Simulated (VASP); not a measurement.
# ReOs (P-6m2) in VASP: single point with PBEsol

Aim: the single point of ReOs with PBEsol.

All numbers are computed with VASP 6.6.1; they aren't measurements. Logs are shortened: lines on timing, memory, paths and dates and some standing lists are left out, and cuts for length are marked.

## 1. Starting point

Symmetry: P-6m2, No. 187, hexagonal system. The conventional cell has a = 2.757 Å, b = 2.757 Å, c = 4.382 Å, α = 90.00°, β = 90.00°, γ = 120.00°. Re (site symmetry -6m2) is surrounded by 6 Os at 2.71 Å and 6 Re at 2.76 Å. Around Os (site symmetry -6m2) lie 6 Re at 2.71 Å and 6 Os at 2.76 Å.

The cell comes from a database or a generator and needn't be the stable form of this composition.

## 2. Single point, PBEsol, collinear spin, zero start

File INCAR:

```
SYSTEM = ReOs
  ALGO = Normal
  EDIFF = 1E-6
  ENCUT = 520
  GGA = PS
  ISIF = 2
  ISMEAR = -1
  ISPIN = 2
  LASPH = .TRUE.
  LCHARG = .FALSE.
  LMAXMIX = 4
  LORBIT = 11
  LREAL = .FALSE.
  LWAVE = .FALSE.
  MAGMOM = 0 0
  NBANDS = 18
  NELM = 150
  PREC = Accurate
  SIGMA = 0.15
```

File KPOINTS:

```
k-points
0
G
  11 11 6
  0 0 0
```

File POSCAR:

```
ReOs
1.0
    2.7573300000      0.0000000000      0.0000000000
   -1.3786700000      2.3879200000      0.0000000000
    0.0000000000      0.0000000000      4.3824300000
Re Os
1 1
Direct
    0.6666666667      0.3333333333      0.5000000000
    0.0000000000      0.0000000000      0.0000000000
```

Potentials or basis: VASP PAW PBE potentials, release 64 (Re, Os).

Started as:

```
$ cat potpaw_PBE.64/Re/POTCAR potpaw_PBE.64/Os/POTCAR > POTCAR
$ mpirun -np 1 vasp_std > vasp.out
```

OUTCAR:

```text
SYSTEM = ReOs
   EDIFF = 1E-6
   ENCUT = 520
   GGA = PS
   ISIF = 2
   ISMEAR = -1
   ISPIN = 2
   LASPH = .TRUE.
   LORBIT = 11
   LREAL = .FALSE.
   NELM = 150
   PREC = Accurate

 ion  position               nearest neighbor table
   1  0.667  0.333  0.500-   2 2.71   2 2.71   2 2.71   2 2.71   2 2.71   2 2.71
   2  0.000  0.000  0.000-   1 2.71   1 2.71   1 2.71   1 2.71   1 2.71   1 2.71

  LATTYP: Found a hexagonal cell.
 ALAT       =     2.7573300000
 C/A-ratio  =     1.5893745036

  Lattice vectors:

 A1 = (   2.7573300000,   0.0000000000,   0.0000000000)
 A2 = (  -1.3786700000,   2.3879200000,   0.0000000000)
 A3 = (   0.0000000000,   0.0000000000,   4.3824300000)

Analysis of symmetry for initial positions (statically):
=====================================================================
 Subroutine PRICEL returns:
 Original cell was already a primitive cell.

 Routine SETGRP: Setting up the symmetry group for a
 hexagonal supercell.

 Subroutine GETGRP returns: Found 12 space group operations
 (whereof 12 operations were pure point group operations)
 out of a pool of 24 trial point group operations.

The static configuration has the point symmetry D_3h.

Analysis of symmetry for dynamics (positions and initial velocities):
=====================================================================
 Subroutine PRICEL returns:
 Original cell was already a primitive cell.

 Routine SETGRP: Setting up the symmetry group for a
 hexagonal supercell.

 Subroutine GETGRP returns: Found 12 space group operations
 (whereof 12 operations were pure point group operations)
 out of a pool of 24 trial point group operations.

The dynamic configuration has the point symmetry D_3h.

Analysis of structural, dynamic, and magnetic symmetry:
=====================================================================
 Subroutine PRICEL returns:
 Original cell was already a primitive cell.

 Routine SETGRP: Setting up the symmetry group for a
 hexagonal supercell.

 Subroutine GETGRP returns: Found 12 space group operations
 (whereof 12 operations were pure point group operations)
 out of a pool of 24 trial point group operations.

The overall configuration has the point symmetry D_3h.

 Subroutine INISYM returns: Found 12 space group operations
 (whereof 12 operations are pure point group operations),
 and found     1 'primitive' translations

----------------------------------------------------------------------------------------

                                     Primitive cell

[... 109 lines left out ...]
     AMIX     =   0.40;   BMIX     =  1.00
     AMIX_MAG =   1.60;   BMIX_MAG =  1.00
  volume/ion in A,a.u.               =      14.43        97.36
  Fermi-wavevector in a.u.,A,eV,Ry     =   1.316328  2.487499 23.575075  1.732719
  Thomas-Fermi vector in A             =   2.446448
   LORBIT       =     11    0 simple, 1 ext, 2 COOP (PROOUT), +10 PAW based schemes
   GGA     = PS    functional components
   LHFCALC =     F    Hartree Fock is set to
   AEXX    =    0.0000 exact exchange contribution
   IVDW    =     0    specifies the selected vdW correction
   LEPSILON=     F    determine dielectric tensor
   LRPA    =     F    only Hartree local field effects (RPA)
 spin polarized calculation
  energy-cutoff  :      520.00
  volume of cell :       28.86
 maximum number of plane-waves:       808
 NGX is ok and might be reduce to    24
   NGX = 11   NGY = 11   NGZ = 17

 number of electron      14.9999993 magnetization       0.0000044

 number of electron      14.9999993 magnetization      -0.0000015

 Free energy of the ion-electron system (eV)
  ---------------------------------------------------
  ext. energy  EPLUGINS =         0.00000000
  ---------------------------------------------------
  free energy    TOTEN  =       -25.82604250 eV

  energy without entropy =      -25.73198044  energy(sigma->0) =      -25.77901147

 E-fermi :   8.3852     XC(G=0): -13.9544

 val. band max:        8.3764060603   @ k =   0.1818   0.1818   0.0000
 cond. band min:       8.4304054337   @ k =   0.4545  -0.0000   0.5000
 fundamental gap:      0.0539993734
 Fermi energy:         8.3851638281

 spin component 1

 k-point     1 :       0.0000    0.0000    0.0000
  band No.  band energies     occupation
      1      -1.9754      1.00000
      2       1.2403      1.00000
      3       5.9192      1.00000
      4       5.9193      1.00000
      5       6.2936      1.00000
      6       7.1405      0.99975
[... 493 lines left out ...]
     17      26.6904      0.00000
     18      29.5973      0.00000

 [... further k-points ...]

 spin component 2

 k-point     1 :       0.0000    0.0000    0.0000
  band No.  band energies     occupation
      1      -1.9754      1.00000
      2       1.2403      1.00000
      3       5.9192      1.00000
      4       5.9193      1.00000
      5       6.2936      1.00000
      6       7.1405      0.99975
[... 493 lines left out ...]
     17      26.6904      0.00000
     18      30.4361      0.00000

 [... further k-points ...]
[... 5 lines left out ...]
  --------------------------------------------------------------------------------------
  -------------------------------------------------------------------------------------
  Total       -1.0206348     -1.0206367     -1.3475703      0.0000021      0.0000000      0.0000000
  in kB      -56.6705543    -56.6706575    -74.8235865      0.0001187      0.0000000      0.0000000
  external PRESSURE =     -62.7215994 kB  Pullay stress =       0.0000000 kB

 VOLUME and BASIS-vectors are now :
 -----------------------------------------------------------------------------
  energy-cutoff  :      520.00
  volume of cell :       28.86
      direct lattice vectors                 reciprocal lattice vectors
     2.757330000  0.000000000  0.000000000     0.362669684  0.209388009  0.000000000
    -1.378670000  2.387920000  0.000000000     0.000000000  0.418774498  0.000000000
     0.000000000  0.000000000  4.382430000     0.000000000  0.000000000  0.228183907

 POSITION                                       TOTAL-FORCE (eV/Angst)
 -----------------------------------------------------------------------------------
      1.37866      0.79597      2.19122         0.000000     -0.000000      0.000000
      0.00000      0.00000      0.00000        -0.000000      0.000000      0.000000
 -----------------------------------------------------------------------------------
    total drift:                               -0.000004     -0.000002      0.000000

  FREE ENERGIE OF THE ION-ELECTRON SYSTEM (eV)
  ---------------------------------------------------
  free  energy   TOTEN  =       -25.8260425029 eV

  energy  without entropy=      -25.7319804353  energy(sigma->0) =      -25.77901147

 total charge

# of ion       s       p       d       tot
------------------------------------------
    1        0.619   0.692   4.837   6.149
    2        0.662   0.769   6.021   7.452
--------------------------------------------------
tot          1.281   1.461  10.858  13.601

 magnetization (x)

# of ion       s       p       d       tot
------------------------------------------
    1       -0.000  -0.000   0.000   0.000
    2       -0.000  -0.000  -0.000  -0.000
--------------------------------------------------
tot         -0.000  -0.000   0.000   0.000
```

stdout:

```text
POSCAR found type information on POSCAR ReOs
 POSCAR found :  2 types and       2 ions
 scaLAPACK will be used
 -----------------------------------------------------------------------------
|                                                                             |
|                                                                             |
|     You enforced a specific xc type in the INCAR file but a different       |
|     I HOPE YOU KNOW WHAT YOU ARE DOING!                                     |
|                                                                             |
 -----------------------------------------------------------------------------

 LDA part: xc-table for (Slater+PW92), standard interpolation
 POSCAR, INCAR and KPOINTS ok, starting setup
 FFT: planning ... GRIDC
 FFT: planning ... GRID_SOFT
 FFT: planning ... GRID
 WAVECAR not read
 entering main loop
```

Wall time 76 s (1 thread of AMD EPYC 7R13 (Zen 3), shared host); peak memory 0.18 GiB.

What came out:

```
Free energy                                           : -25.8260 eV
Pressure                                              : -6.3 GPa
Band gap on the k mesh                                : none (metal or under the smearing width)
Net moment                                            : 0.00 μB per cell
Valence electrons inside the program's atomic spheres : Re 6.15; Os 7.45
```

Caveat: the PAW data sets were made with another functional, which shifts forces and pressure a little. Spin-orbit coupling is left out, which matters for the levels of Os, Re.
